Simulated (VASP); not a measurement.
# Settings for WS₂: relaxation of the atoms

WS₂, P1 (no. 1), 12 atoms in the cell. R2SCAN, relaxation of the atoms; PAW potentials W_sv, S (PBE set). VASP 6.6.1.

Wanted: energy within 1 meV/atom; two shortest distances of each atom within 0.01 Å.

POSCAR:
```
WS2
1.0
    3.1800000000      0.0000000000      0.0000000000
   -1.5900000000      2.7539607800      0.0000000000
    0.0000000000      0.0000000000     25.0000000000
W S
4 8
Direct
    0.6858520000      0.3516770000      0.3753950000
    0.6509840000      0.3537840000      0.8757160000
    0.3302660000      0.6789600000      0.1254890000
    0.3414200000      0.6650560000      0.6259940000
    0.6498940000      0.3269090000      0.1856430000
    0.6815340000      0.3320070000      0.6861680000
    0.3143840000      0.6578700000      0.4370010000
    0.3449280000      0.6968960000      0.9397690000
    0.5851590000      0.2834850000      0.0614950000
    0.6614770000      0.3363820000      0.5625810000
    0.3668080000      0.6363650000      0.3109320000
    0.3872950000      0.6806100000      0.8138160000
```

## Force threshold EDIFFG (eV/Å)

| Force threshold EDIFFG (eV/Å) | Energy less reference (meV/atom) | Two shortest distances of each atom, largest deviation (Å) | Time (s) |
|---|---|---|---|
| -0.1 | 0.3 | 0.004 | 1233 |
| -0.05 | 0.2 | 0.001 | 1245 |
| -0.03 | 0.2 | 0.001 | 1173 |
| -0.02 | 0.0 | 0.000 | 2082 |
| -0.01 (reference) | 0.0 | 0.000 | 2093 |
| -0.005 | ran out of time | ran out of time | 2406 |

Chosen: -0.1, the loosest value from which every tighter one stays within half of the tolerance (runs without a result left aside).

## All choices together

| Input | Energy less reference (meV/atom) | Two shortest distances of each atom, largest deviation (Å) | Time (s) |
|---|---|---|---|
| program defaults (naive) | 0.2 | 0.001 | 718 |
| chosen settings | 0.3 | 0.004 | 1233 |
| reference settings throughout | 0.0 | 0.000 | 2093 |

The chosen settings stay within the tolerance of the reference run, but the reference itself isn't shown to be converged in: Electronic threshold EDIFF (eV).

## The input

INCAR:
```
ALGO = Normal
EDIFF = 1E-6
EDIFFG = -0.1
ENCUT = 300
IBRION = 2
ISIF = 2
ISMEAR = 0
KPAR = 8
LASPH = T
LCHARG = F
LMIXTAU = T
LREAL = F
LWAVE = F
METAGGA = R2SCAN
NELM = 100
NSW = 150
POTIM = 0.5
PREC = Normal
SIGMA = 0.05
```

KPOINTS:
```
k-points
0
Gamma
  6 6 1
```

Commands:
```
cat potpaw_PBE.64/W_sv/POTCAR potpaw_PBE.64/S/POTCAR > POTCAR
mpirun -np 8 vasp_std > vasp.out
```

The naive input happens to agree within the tolerance here, in 718 s.

Limits: the start was distorted on purpose (atoms moved at random), so the space group given is the start's and not the crystal's.

The chosen input took VASP 6.6.1 1233 s on 8 cores (AMD EPYC 7R43 (Zen 3)), a shared host.

## An input that fails: ionic step far too long

VASP's message: internal error in: us.F  at line: 1398 internal ERROR SETYLM_AUG: -9 22 579 19 -10 21 21 If you are not a developer, you should not encounter this problem. Please submit a bug report.

Changes against the starting input:
```
- NELM = 100
- IBRION = 2
- NSW = 150
- POTIM = 0.5
+ NELM = 60
+ IBRION = 3
+ NSW = 30
+ POTIM = 5.0
+ SMASS = 0.4
```
